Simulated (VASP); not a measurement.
# Gap, carriers and strain in NaH, part 6 of 6

Aim: the gap of NaH, the masses at its band edges and their response to strain. The start is a cell from a database of measured crystal structures.

VASP 6.6.1, plane waves and PAW; the level of theory is named at each step.

So far, least gap on mesh and path (eV): step 3 (bands on a dense mesh) 3.52; step 6 (k-mesh 10×10×10, points per path segment 16) 3.52; step 8 (k-mesh 10×10×10, points per path segment 16, strain hydrostatic …) 3.54; step 14 (k-mesh 10×10×10, points per path segment 16, strain along x 0.5 …) 3.50.

## (17) Bands with HSE06

This step: HSE06; plane waves and PAW (Na_pv, H) (VASP 6.6.1).

A quarter of screened exact exchange corrects much of the semilocal gap error; its cost forces a coarser mesh.

Contents of INCAR:

```
SYSTEM = NaH
PREC = Accurate
ENCUT = 400
EDIFF = 1E-06
NELM = 100
ISMEAR = 0
SIGMA = 0.02
LREAL = .FALSE.
ALGO = Normal
LHFCALC = .TRUE.
AEXX = 0.25
GGA = PE
HFSCREEN = 0.2
LASPH = .TRUE.
NBANDS = 10
PRECFOCK = Fast
LORBIT = 11
LWAVE = .FALSE.
LCHARG = .FALSE.
KPAR = 4
ISIF = 2
```

Contents of POSCAR:

```
NaH
1.0
    0.0000000000      2.4400000000      2.4400000000
    2.4400000000      0.0000000000      2.4400000000
    2.4400000000      2.4400000000      0.0000000000
Na H
1 1
Direct
    0.0000000000      0.0000000000      0.0000000000
    0.5000000000      0.5000000000      0.5000000000
```

Contents of KPOINTS:

```
Automatic mesh
0
Gamma
6 6 6
0 0 0
```

Contents of KPOINTS_OPT:

```
Line mode
8
Line-mode
Reciprocal
  0.00000000   0.00000000   0.00000000 GAMMA
  0.50000000   0.00000000   0.50000000 X

  0.50000000   0.00000000   0.50000000 X
  0.50000000   0.25000000   0.75000000 W

  0.50000000   0.25000000   0.75000000 W
  0.37500000   0.37500000   0.75000000 K

  0.37500000   0.37500000   0.75000000 K
  0.00000000   0.00000000   0.00000000 GAMMA

  0.00000000   0.00000000   0.00000000 GAMMA
  0.50000000   0.50000000   0.50000000 L

  0.50000000   0.50000000   0.50000000 L
  0.62500000   0.25000000   0.62500000 U

  0.62500000   0.25000000   0.62500000 U
  0.50000000   0.25000000   0.75000000 W

  0.50000000   0.25000000   0.75000000 W
  0.50000000   0.50000000   0.50000000 L

  0.50000000   0.50000000   0.50000000 L
  0.37500000   0.37500000   0.75000000 K

  0.62500000   0.25000000   0.62500000 U
  0.50000000   0.00000000   0.50000000 X
```

PAW data sets: Na_pv and H (PBE family, release 64).

The run starts from files that an earlier step left in the folder.

Run with:

```sh
> mpirun -np 4 vasp_std
```

What it wrote:

```text
[banner, memory and clock lines left out]
running    4 mpi-ranks, on    1 nodes
 distrk:  each k-point on    1 cores,    4 groups
 distr:  one band on    1 cores,    1 groups

 POSCAR found type information on POSCAR NaH
 POSCAR found :  2 types and       2 ions
 LDA part: xc-table for (Slater+PW92), standard interpolation
 found WAVECAR, reading the header
 POSCAR, INCAR and KPOINTS ok, starting setup
 FFT: planning ... GRIDC
 FFT: planning ... GRID_SOFT
 FFT: planning ... GRID
 reading WAVECAR
 the WAVECAR file was read successfully
 initial charge from wavefunction
 entering main loop
       N       E                     dE             d eps       ncg     rms          rms(c)
DAV:   1    -0.576856038216E+01   -0.57686E+01   -0.15502E-01   320   0.327E+00    0.191E-01
DAV:   2    -0.576868875611E+01   -0.12837E-03   -0.39006E-03   350   0.875E-01    0.105E-01
DAV:   3    -0.576849864488E+01    0.19011E-03   -0.54375E-04   358   0.416E-01    0.534E-02
DAV:   4    -0.576849028574E+01    0.83591E-05   -0.84778E-05   354   0.157E-01    0.302E-02
DAV:   5    -0.576849633424E+01   -0.60485E-05   -0.13413E-05   346   0.541E-02    0.185E-02
DAV:   6    -0.576850038305E+01   -0.40488E-05   -0.27565E-06   332   0.196E-02    0.118E-02
DAV:   7    -0.576850238877E+01   -0.20057E-05   -0.74746E-07   310   0.776E-03    0.755E-03
DAV:   8    -0.576850330863E+01   -0.91986E-06   -0.25656E-07   172   0.362E-03
   1 F= -.57685033E+01 E0= -.57685033E+01  d E =-.248347E-12
 Start KPOINTS_OPT (optional k-point list driver)
k-point batch [1-16\80]
       N       E                     dE             ncg
DAV:   1    -0.196145853017E+04   -0.56747E+04      332
DAV:   2    -0.261937273415E+04   -0.65791E+03      332
DAV:   3    -0.263661001306E+04   -0.17237E+02      378
DAV:   4    -0.263675887451E+04   -0.14886E+00      400
DAV:   5    -0.263676005541E+04   -0.11809E-02      404
DAV:   6    -0.263676007192E+04   -0.16513E-04      396
DAV:   7    -0.263676007219E+04   -0.26311E-06      342
[...]
k-point batch [65-80\80]
       N       E                     dE             ncg
DAV:   1    -0.200661899735E+04   -0.67270E+04      320
DAV:   2    -0.259873919936E+04   -0.59212E+03      330
DAV:   3    -0.261211532832E+04   -0.13376E+02      372
DAV:   4    -0.261223454639E+04   -0.11922E+00      366
DAV:   5    -0.261223560228E+04   -0.10559E-02      374
DAV:   6    -0.261223561839E+04   -0.16104E-04      376
DAV:   7    -0.261223561864E+04   -0.25507E-06      280
```

Run time: 2.1 min. Hardware: 4 MPI ranks of AMD EPYC 7R13 (Zen 3), shared host; peak memory 0.9 GiB.

OUTCAR, selected parts (step 17):

```text
   k-points           NKPTS =     16   k-points in BZ     NKDIM =    216   number of bands    NBANDS=     10

   NELECT =       8.0000    total number of electrons

  exchange ACFDT corr.  =         0.00000000  see jH, gK, PRB 81, 115126

 E-fermi :  -1.8976

 k-point     1 :       0.0000    0.0000    0.0000
  band No.  band energies     occupation
      1     -26.4057      2.00000
      2     -26.4057      2.00000
      3     -26.4057      2.00000
      4      -5.8165      2.00000
      5       9.7692      0.00000
      6      14.8236      0.00000
      7      14.8236      0.00000
      8      14.8236      0.00000
      9      15.7652      0.00000
    ...

  Total       -0.2677234     -0.2677234     -0.2677234     -0.0000000      0.0000000      0.0000000
  in kB      -14.7637744    -14.7637744    -14.7637744     -0.0000000      0.0000000      0.0000000
  external PRESSURE =     -14.7637744 kB  Pullay stress =       0.0000000 kB

 POSITION                                       TOTAL-FORCE (eV/Angst)
 -----------------------------------------------------------------------------------
      0.00000      0.00000      0.00000        -0.000000      0.000000      0.000000
      2.44000      2.44000      2.44000         0.000000     -0.000000     -0.000000
 -----------------------------------------------------------------------------------
    total drift:                                0.000000      0.000000      0.000000

  FREE ENERGIE OF THE ION-ELECTRON SYSTEM (eV)
  ---------------------------------------------------
  free  energy   TOTEN  =        -5.7685033086 eV

  energy  without entropy=       -5.7685033086  energy(sigma->0) =       -5.76850331

[... 7 parts as in an earlier step ...]

[... 9 further parts left out ...]
```

This step gave:

```yaml
scf_cycles: 8
free_energy_toten: -5.769 eV
fermi_energy: -1.898 eV
pressure: -1.476 GPa
least_gap_on_mesh_and_path: 4.755 eV
least_direct_gap_on_mesh_and_path: 5.692 eV
valence_top_at_k: 0.5, 0.25, 0.75
```

Electronic bands along the path, in eV, zero at the valence-band top; v1 is the highest filled band, c1 the lowest empty one:

| point | v1 | c1 | c2 | c3 |
| --- | --- | --- | --- | --- |
| Γ | -3.87 | 11.72 | 16.77 | 16.77 |
| 0.57 of the way | -2.02 | 7.99 | 12.30 | 12.77 |
| X | -0.18 | 5.61 | 11.14 | 11.80 |
| 0.43 of the way | -0.11 | 5.87 | 9.19 | 10.46 |
| W | 0.00 | 7.06 | 7.06 | 9.48 |
| 0.43 of the way | -0.06 | 6.57 | 7.42 | 10.16 |
| K | -0.12 | 6.33 | 7.41 | 12.41 |
| 0.43 of the way | -1.82 | 7.49 | 9.41 | 14.94 |
| Γ | -3.87 | 11.72 | 16.77 | 16.77 |
| 0.43 of the way | -3.03 | 9.09 | 12.99 | 15.40 |
| L | -0.94 | 4.76 | 11.96 | 14.61 |
| 0.43 of the way | -0.70 | 5.20 | 9.76 | 13.66 |
| U | -0.12 | 6.33 | 7.41 | 12.41 |
| 0.43 of the way | -0.08 | 6.47 | 7.43 | 10.66 |
| W | 0.00 | 7.06 | 7.06 | 9.48 |
| 0.43 of the way | -0.42 | 5.78 | 8.46 | 11.63 |
| L | -0.94 | 4.76 | 11.96 | 14.61 |
| 0.43 of the way | -0.70 | 5.20 | 9.76 | 13.66 |
| K | -0.12 | 6.33 | 7.41 | 12.41 |
| jump to U | -0.12 | 6.33 | 7.41 | 12.41 |
| 0.43 of the way | -0.12 | 5.85 | 8.91 | 12.00 |
| X | -0.18 | 5.61 | 11.14 | 11.80 |

Of the projections kept (Na, H), the largest for each band there; the rest of the weight can lie on other orbitals:

| point | v1 | c1 | c2 | c3 |
| --- | --- | --- | --- | --- |
| Γ | H 0.63 | H 0.71 | - | - |
| X | H 0.94 | Na 0.93 | - | Na 0.89 |
| W | H 0.96 | Na 0.92 | Na 0.92 | Na 0.97 |
| K | H 0.94 | Na 0.93 | Na 0.94 | Na 0.87 |
| Γ | H 0.63 | H 0.71 | - | - |
| L | H 0.85 | Na 0.96 | H 0.65 | H 1.00 |

The electronic bands as a text plot (rows in eV, shown from -3.9 to 9.5 only):

```
    9.2 |   +      +        ++       +            +  +
    8.6 |           +         +                            +
    8.1 |    ++            +                 +              + +
    7.5 |            + +++  ++        +       ++++  +        +
    7.0 |      +      +   ++                     +++
    6.4 |            + ++++            +      +++   +        +
    5.9 |       +++++                        +              + +++
    5.3 |                               +   +        +    ++
    4.7 |                                +++          ++++
    4.2 |
    3.6 |
    3.1 |
    2.5 |
    2.0 |
    1.4 |
    0.9 |
    0.3 |
   -0.3 |       ***********                  ********      ******
   -0.8 |                  *             ****        ******
   -1.4 |      *                        *
   -1.9 |    **             **         *
   -2.5 |                     *       *
   -3.0 |   *                  *     *
   -3.6 |***                    *****
         Γ       X    W  K        Γ      L     U  W     L   K|U X
```

At this level the gap is 4.75 eV.

The path shows an indirect gap of 4.76 eV (valence top at W, conduction bottom at L). The least direct gap is 5.69 eV.

## (18) Outcome

- gap, PBEsol: 3.52 eV
- gap, HSE06 without spin-orbit coupling: 4.75 eV
- electron masses, over edge bands and x, y, z: 0.47 to 0.47 electron masses
- hole masses, over edge bands and x, y, z: 1.2 to 3.5 electron masses
- mean electronic dielectric constant: 3.24

In words: In this Fm-3m structure, which need not be the stable phase, the PBEsol gap is 3.52 eV and indirect; the smallest direct gap is 4.40 eV. HSE06, on a coarser mesh, gives 4.75 eV, 1.24 eV more. The two step lengths give masses within 8 % of each other, so the edges are near parabolic along x, y and z; other directions were not tested. An edge lies off the Cartesian axes of reciprocal space, where x, y and z need not be principal axes, so masses along them can mix longitudinal and transverse values. Stretching all axes by 0.5 % moves the gap by -23 meV. Where a small direct gap sets a mass, a semilocal functional that makes the gap too small makes the mass too light; phonons, excitons and temperature are left out.

[Lines on the potential files, build, host, timing and source positions are cut from VASP's logs without a mark.]

[Logs are printed without paths, hosts, clocks, repeated set-up lines and the standing remarks that a program may print on its own settings, such as how far it seeks lower states.]

[Hosts, paths, dates, database ids (printed as entryN), source tags and the programs' standing remarks are cut or masked in the printed files.]

[In band tables of VASP the shares of atoms and orbitals are scaled to a sum of 1 inside the atoms' spheres.]
